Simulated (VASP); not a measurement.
# BaFeO3 (Pm-3m) in VASP: notebook, part 2 of 2

VASP 6.6.1. Earlier steps stand in the parts before.

## (4) Single point, PBEsol, collinear spin, ferromagnetic start (11.37 Å³/atom)

This run uses another cell than the first one, of 11.37 Å³/atom.

INCAR

```
PREC = Accurate
ENCUT = 600
EDIFF = 1E-6
ISMEAR = 0
SIGMA = 0.1
LREAL = False
LASPH = True
NELM = 200
ALGO = Normal
ISIF = 2
LWAVE = False
LCHARG = False
ISPIN = 2
MAGMOM = 0 2.92 0.18 0.18 0.18
LORBIT = 11
LMAXMIX = 4
GGA = PS
NBANDS = 34
GGA_COMPAT = False
```

KPOINTS

```
Automatic mesh
0
Gamma
  10 10 10
```

POSCAR

```
BaFeO3
1.0
    3.8454166443      0.0000000000      0.0000000000
    0.0000000000      3.8454166443      0.0000000000
    0.0000000000      0.0000000000      3.8454166443
Ba Fe O
1 1 3
Direct
    0.0000000000      0.0000000000      0.0000000000
    0.5000000000      0.5000000000      0.5000000000
    0.5000000000      0.5000000000      0.0000000000
    0.0000000000      0.5000000000      0.5000000000
    0.5000000000      0.0000000000      0.5000000000
```

Potentials or basis: VASP PAW PBE potentials, release 64 (Ba_sv, Fe_sv, O).

Started as:

```console
> cat potpaw_PBE.64/Ba_sv/POTCAR potpaw_PBE.64/Fe_sv/POTCAR potpaw_PBE.64/O/POTCAR > POTCAR
> mpirun -np 1 vasp_std > vasp.out
```

OUTCAR:

```text
PREC = Accurate
   ENCUT = 600
   EDIFF = 1E-6
   ISMEAR = 0
   LREAL = False
   LASPH = True
   NELM = 200
   ISIF = 2
   ISPIN = 2
   LORBIT = 11
   GGA = PS

 ion  position               nearest neighbor table
   1  0.000  0.000  0.000-   3 2.72   4 2.72   5 2.72   4 2.72   5 2.72   3 2.72   4 2.72   4 2.72
                             3 2.72   5 2.72   5 2.72   3 2.72   2 3.33   2 3.33   2 3.33   2 3.33
   2  0.500  0.500  0.500-   3 1.92   4 1.92   5 1.92   3 1.92   5 1.92   4 1.92   1 3.33   1 3.33
                             1 3.33   1 3.33   1 3.33   1 3.33   1 3.33   1 3.33
   3  0.500  0.500  0.000-   2 1.92   2 1.92   1 2.72   1 2.72   1 2.72   1 2.72
   4  0.000  0.500  0.500-   2 1.92   2 1.92   1 2.72   1 2.72   1 2.72   1 2.72
   5  0.500  0.000  0.500-   2 1.92   2 1.92   1 2.72   1 2.72   1 2.72   1 2.72

  LATTYP: Found a simple cubic cell.
 ALAT       =     3.8454166443

  Lattice vectors:

 A1 = (   3.8454166443,   0.0000000000,   0.0000000000)
 A2 = (   0.0000000000,   3.8454166443,   0.0000000000)
 A3 = (   0.0000000000,   0.0000000000,   3.8454166443)

Analysis of symmetry for initial positions (statically):
=====================================================================
 Subroutine PRICEL returns:
 Original cell was already a primitive cell.

 Routine SETGRP: Setting up the symmetry group for a
 simple cubic supercell.

 Subroutine GETGRP returns: Found 48 space group operations
 (whereof 48 operations were pure point group operations)
 out of a pool of 48 trial point group operations.

The static configuration has the point symmetry O_h .

Analysis of symmetry for dynamics (positions and initial velocities):
=====================================================================
 Subroutine PRICEL returns:
 Original cell was already a primitive cell.

 Routine SETGRP: Setting up the symmetry group for a
 simple cubic supercell.

 Subroutine GETGRP returns: Found 48 space group operations
 (whereof 48 operations were pure point group operations)
 out of a pool of 48 trial point group operations.

The dynamic configuration has the point symmetry O_h .

Analysis of structural, dynamic, and magnetic symmetry:
=====================================================================
 Subroutine PRICEL returns:
 Original cell was already a primitive cell.

 Routine SETGRP: Setting up the symmetry group for a
 simple cubic supercell.

 Subroutine GETGRP returns: Found 48 space group operations
 (whereof 48 operations were pure point group operations)
 out of a pool of 48 trial point group operations.

The overall configuration has the point symmetry O_h .

 Subroutine INISYM returns: Found 48 space group operations
 (whereof 48 operations are pure point group operations),
 and found     1 'primitive' translations

----------------------------------------------------------------------------------------

                                     Primitive cell

  volume of cell :      56.8631

  direct lattice vectors                    reciprocal lattice vectors
[... 86 lines left out ...]
   ICHARG =      2    charge: 1-file 2-atom 10-const
   ISPIN  =      2    spin polarized calculation?
   LNONCOLLINEAR =      F non collinear calculations
   LSORBIT =      F    spin-orbit coupling
   LASPH  =      T    aspherical Exc in radial PAW
   ENCUT  =  600.0 eV  44.10 Ry    6.64 a.u.   7.68  7.68  7.68*2*pi/ulx,y,z
   NELM   =    200;   NELMIN=  2; NELMDL= -5     # of ELM steps
   EDIFF  = 0.1E-05   stopping-criterion for ELM
   LREAL  =      F    real-space projection
[... 7 lines left out ...]
   TEBEG  =    0.0;   TEEND  =   0.0 temperature during run
   PSTRESS=    0.0 pullay stress
   NELECT =      44.0000    total number of electrons
   NUPDOWN=      -1.0000    fix difference up-down
   EMIN   =  10.00;   EMAX   =-10.00  energy-range for DOS
   EFERMI =   0.00;   METHOD = LEGACY
   ISMEAR =     0;   SIGMA  =   0.10  broadening in eV -4-tet -1-fermi 0-gaus
   EFERMI_NEDOS =   21; number of points for ismear=-14 and -15
   IALGO  =     38    algorithm
   IMIX   =      4    mixing-type and parameters
     AMIX     =   0.40;   BMIX     =  1.00
     AMIX_MAG =   1.60;   BMIX_MAG =  1.00
  volume/ion in A,a.u.               =      11.37        76.75
  Fermi-wavevector in a.u.,A,eV,Ry     =   1.502965  2.840193 30.734269  2.258905
  Thomas-Fermi vector in A             =   2.614137
   LORBIT       =     11    0 simple, 1 ext, 2 COOP (PROOUT), +10 PAW based schemes
   GGA     = PS    functional components
   LHFCALC =     F    Hartree Fock is set to
   AEXX    =    0.0000 exact exchange contribution
   IVDW    =     0    specifies the selected vdW correction
   LEPSILON=     F    determine dielectric tensor
   LRPA    =     F    only Hartree local field effects (RPA)
 spin polarized calculation
 Gauss-broadening in eV      SIGMA  =   0.10
  energy-cutoff  :      600.00
  volume of cell :       56.86
 maximum number of plane-waves:      1924
 NGX is ok and might be reduce to    32
   NGX = 15   NGY = 15   NGZ = 15

 number of electron      43.9999989 magnetization       3.4639787

 Free energy of the ion-electron system (eV)
  ---------------------------------------------------
  ext. energy  EPLUGINS =         0.00000000
  ---------------------------------------------------
  free energy    TOTEN  =       -36.67223251 eV

  energy without entropy =      -36.67079939  energy(sigma->0) =      -36.67151595

 E-fermi :   5.2103     XC(G=0): -12.1786

 val. band max:        5.1705499763   @ k =   0.2000   0.1000   0.1000
 cond. band min:       5.2820931292   @ k =   0.3000   0.0000   0.0000
 fundamental gap:      0.1115431529
 Fermi energy:         5.2102566062

 spin component 1

 k-point     1 :       0.0000    0.0000    0.0000
  band No.  band energies     occupation
      1     -84.5342      1.00000
      2     -50.6466      1.00000
      3     -50.6466      1.00000
      4     -50.6466      1.00000
      5     -19.9135      1.00000
      6     -13.1408      1.00000
[... 877 lines left out ...]
     33      20.6579      0.00000
     34      21.2162      0.00000

 [... further k-points ...]

 spin component 2

 k-point     1 :       0.0000    0.0000    0.0000
  band No.  band energies     occupation
      1     -81.2140      1.00000
      2     -47.4163      1.00000
      3     -47.4163      1.00000
      4     -47.4163      1.00000
      5     -19.8810      1.00000
      6     -12.8493      1.00000
[... 877 lines left out ...]
     33      21.0464      0.00000
     34      21.6357      0.00000

 [... further k-points ...]

------------------------ aborting loop because EDIFF is reached ----------------------------------------

  FORCE on cell =-STRESS in cart. coord.  units (eV):
  Direction    XX          YY          ZZ          XY          YZ          ZX
  --------------------------------------------------------------------------------------
  -------------------------------------------------------------------------------------
  Total        2.6515255      2.6515255      2.6515255      0.0000000      0.0000000      0.0000000
  in kB       74.7095608     74.7095608     74.7095608      0.0000000      0.0000000      0.0000000
  external PRESSURE =      74.7095608 kB  Pullay stress =       0.0000000 kB

 VOLUME and BASIS-vectors are now :
 -----------------------------------------------------------------------------
  energy-cutoff  :      600.00
  volume of cell :       56.86
      direct lattice vectors                 reciprocal lattice vectors
     3.845416644  0.000000000  0.000000000     0.260049844  0.000000000  0.000000000
     0.000000000  3.845416644  0.000000000     0.000000000  0.260049844  0.000000000
     0.000000000  0.000000000  3.845416644     0.000000000  0.000000000  0.260049844

 POSITION                                       TOTAL-FORCE (eV/Angst)
 -----------------------------------------------------------------------------------
      0.00000      0.00000      0.00000         0.000000      0.000000      0.000000
      1.92271      1.92271      1.92271         0.000000      0.000000      0.000000
      1.92271      1.92271      0.00000         0.000000      0.000000      0.000000
      0.00000      1.92271      1.92271         0.000000      0.000000      0.000000
      1.92271      0.00000      1.92271         0.000000      0.000000      0.000000
 -----------------------------------------------------------------------------------
    total drift:                                0.000000     -0.000000     -0.000000

  FREE ENERGIE OF THE ION-ELECTRON SYSTEM (eV)
  ---------------------------------------------------
  free  energy   TOTEN  =       -36.6722325091 eV

  energy  without entropy=      -36.6707993901  energy(sigma->0) =      -36.67151595

 total charge

# of ion       s       p       d       tot
------------------------------------------
    1        2.011   5.650   0.415   8.076
    2        2.156   6.057   5.307  13.520
    3        1.561   3.421   0.000   4.982
    4        1.561   3.421   0.000   4.982
    5        1.561   3.421   0.000   4.982
--------------------------------------------------
tot          8.850  21.970   5.722  36.542

 magnetization (x)

# of ion       s       p       d       tot
------------------------------------------
    1        0.002   0.015   0.010   0.026
    2        0.011   0.009   2.705   2.725
    3        0.010   0.151   0.000   0.162
    4        0.010   0.151   0.000   0.162
    5        0.010   0.151   0.000   0.162
--------------------------------------------------
tot          0.044   0.477   2.715   3.236
```

Wall time 1.8 min (1 thread of Intel Xeon Platinum 8559C (Emerald Rapids), shared host); peak memory 0.34 GiB.

Results:

- Free energy: -36.6722 eV
- Pressure: 7.5 GPa
- Net moment: 3.46 μB per cell
- Site moments: Ba +0.03; Fe +2.73; O +0.16 μB
- Valence electrons inside the program's atomic spheres: Ba 8.08; Fe 13.52; O 4.98

Levels at points of the mesh, in eV from the Fermi level:
Spin up:
```
           k point  band 21  band 22  band 23  band 24  band 25  band 26  band 27  band 28
(0.00, 0.00, 0.00)    -2.12    -2.12    -0.97    -0.97    -0.97     4.52     4.52     7.38
(0.50, 0.00, 0.00)    -1.91    -1.91    -0.79    -0.79     0.51     6.83     7.63     8.23
(0.50, 0.50, 0.00)    -1.26    -1.26    -1.05    -0.97     2.70     7.92     8.10    10.00
(0.50, 0.50, 0.50)    -0.46    -0.46    -0.46     2.71     2.71     6.53     6.53     6.53
```
Spin down:
```csv
k point,band 17,band 18,band 19,band 20,band 21,band 22,band 23,band 24
"(0.00, 0.00, 0.00)",-1.78,-0.67,-0.67,-0.67,-0.64,-0.64,-0.64,0.54
"(0.50, 0.00, 0.00)",-2.71,-2.68,-1.62,-1.62,-0.60,0.55,1.10,1.10
"(0.50, 0.50, 0.00)",-3.62,-1.31,-1.31,-0.62,0.97,0.97,1.13,1.36
"(0.50, 0.50, 0.50)",-3.01,-0.51,-0.51,-0.51,1.58,1.58,1.58,4.41
```

Caveat: the cell stands under pressure; the PAW data sets were made with another functional, which shifts forces and pressure a little; spin-orbit coupling is left out, which moves the levels of the heavy elements; a cell with one magnetic atom can't hold antiferromagnetic order, which such compounds often take; semilocal functionals often make such compounds metallic where correlation or magnetic order opens a gap, which also shifts bond lengths. With open d or f shells a metallic result of PBEsol can be an artefact of self-interaction; +U or a hybrid may open a gap.

## (5) Overview

| cell | k mesh | gap on the mesh (eV) | pressure (GPa) | moment (μB) |
| --- | --- | --- | --- | --- |
| a = 3.885 Å, 5 atoms | 6 × 6 × 6 | none | 1.5 | 3.51 |
| a = 4.020 Å, 5 atoms | 4 × 4 × 4 | none | -12.4 | 3.60 |
| a = 3.845 Å, 5 atoms | 10 × 10 × 10 | none | 7.5 | 3.46 |

Alike in all rows: task single point; level PBEsol; potentials or basis VASP PAW PBE potentials, release 64 (Ba_sv, Fe_sv, O); spin collinear, ferromagnetic start; cutoff (eV) 600; smearing gaussian 0.1 eV.

Caveats: some runs use coarse meshes; the PAW data sets were made with another functional, which shifts forces and pressure a little; spin-orbit coupling is left out, which moves the levels of the heavy elements; a cell with one magnetic atom can't hold antiferromagnetic order, which such compounds often take; semilocal functionals often make such compounds metallic where correlation or magnetic order opens a gap, which also shifts bond lengths; the cell stands under pressure (at least some runs).

Total energies depend on the potentials used, so only differences within one code and one set of settings carry meaning.

The gap in the log of VASP goes by the Fermi energy; the results here count the filled bands.